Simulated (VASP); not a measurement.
Here is a VASP 6.6.1 calculation.

INCAR

```
PREC = Accurate
ENCUT = 520
EDIFF = 1E-6
ISMEAR = 0
SIGMA = 0.1
LREAL = False
LASPH = True
NELM = 80
ALGO = Normal
ISIF = 2
LWAVE = False
LCHARG = False
GGA = PS
NBANDS = 16
```

The input KPOINTS:

```
Automatic mesh
0
Gamma
  14 14 14
```

The input POSCAR:

```
TiRe
1.0
    3.0834412213      0.0000000000      0.0000000000
    0.0000000000      3.0834412213      0.0000000000
    0.0000000000      0.0000000000      3.0834412213
Ti Re
1 1
Direct
    0.5000000000      0.5000000000      0.5000000000
    0.0000000000      0.0000000000      0.0000000000
```

Potentials or basis: VASP PAW PBE potentials, release 64 (Ti_sv, Re).

Run with:

```console
$ cat potpaw_PBE.64/Ti_sv/POTCAR potpaw_PBE.64/Re/POTCAR > POTCAR
$ mpirun -np 1 vasp_std > vasp.out
```

(1) Estimate the band gap on the k mesh.

(2) What does it give for the pressure?

## Answers

(1) none (metal or under the smearing width).

(2) -0.1 GPa.

Caveat: the PAW data sets were made with another functional, which shifts forces and pressure a little.

The PBEsol single point behind this (2 atoms in its input) took 53 s of wall time on one MPI rank of AMD EPYC 7R13 (Zen 3). The host was shared, so the time is rough.
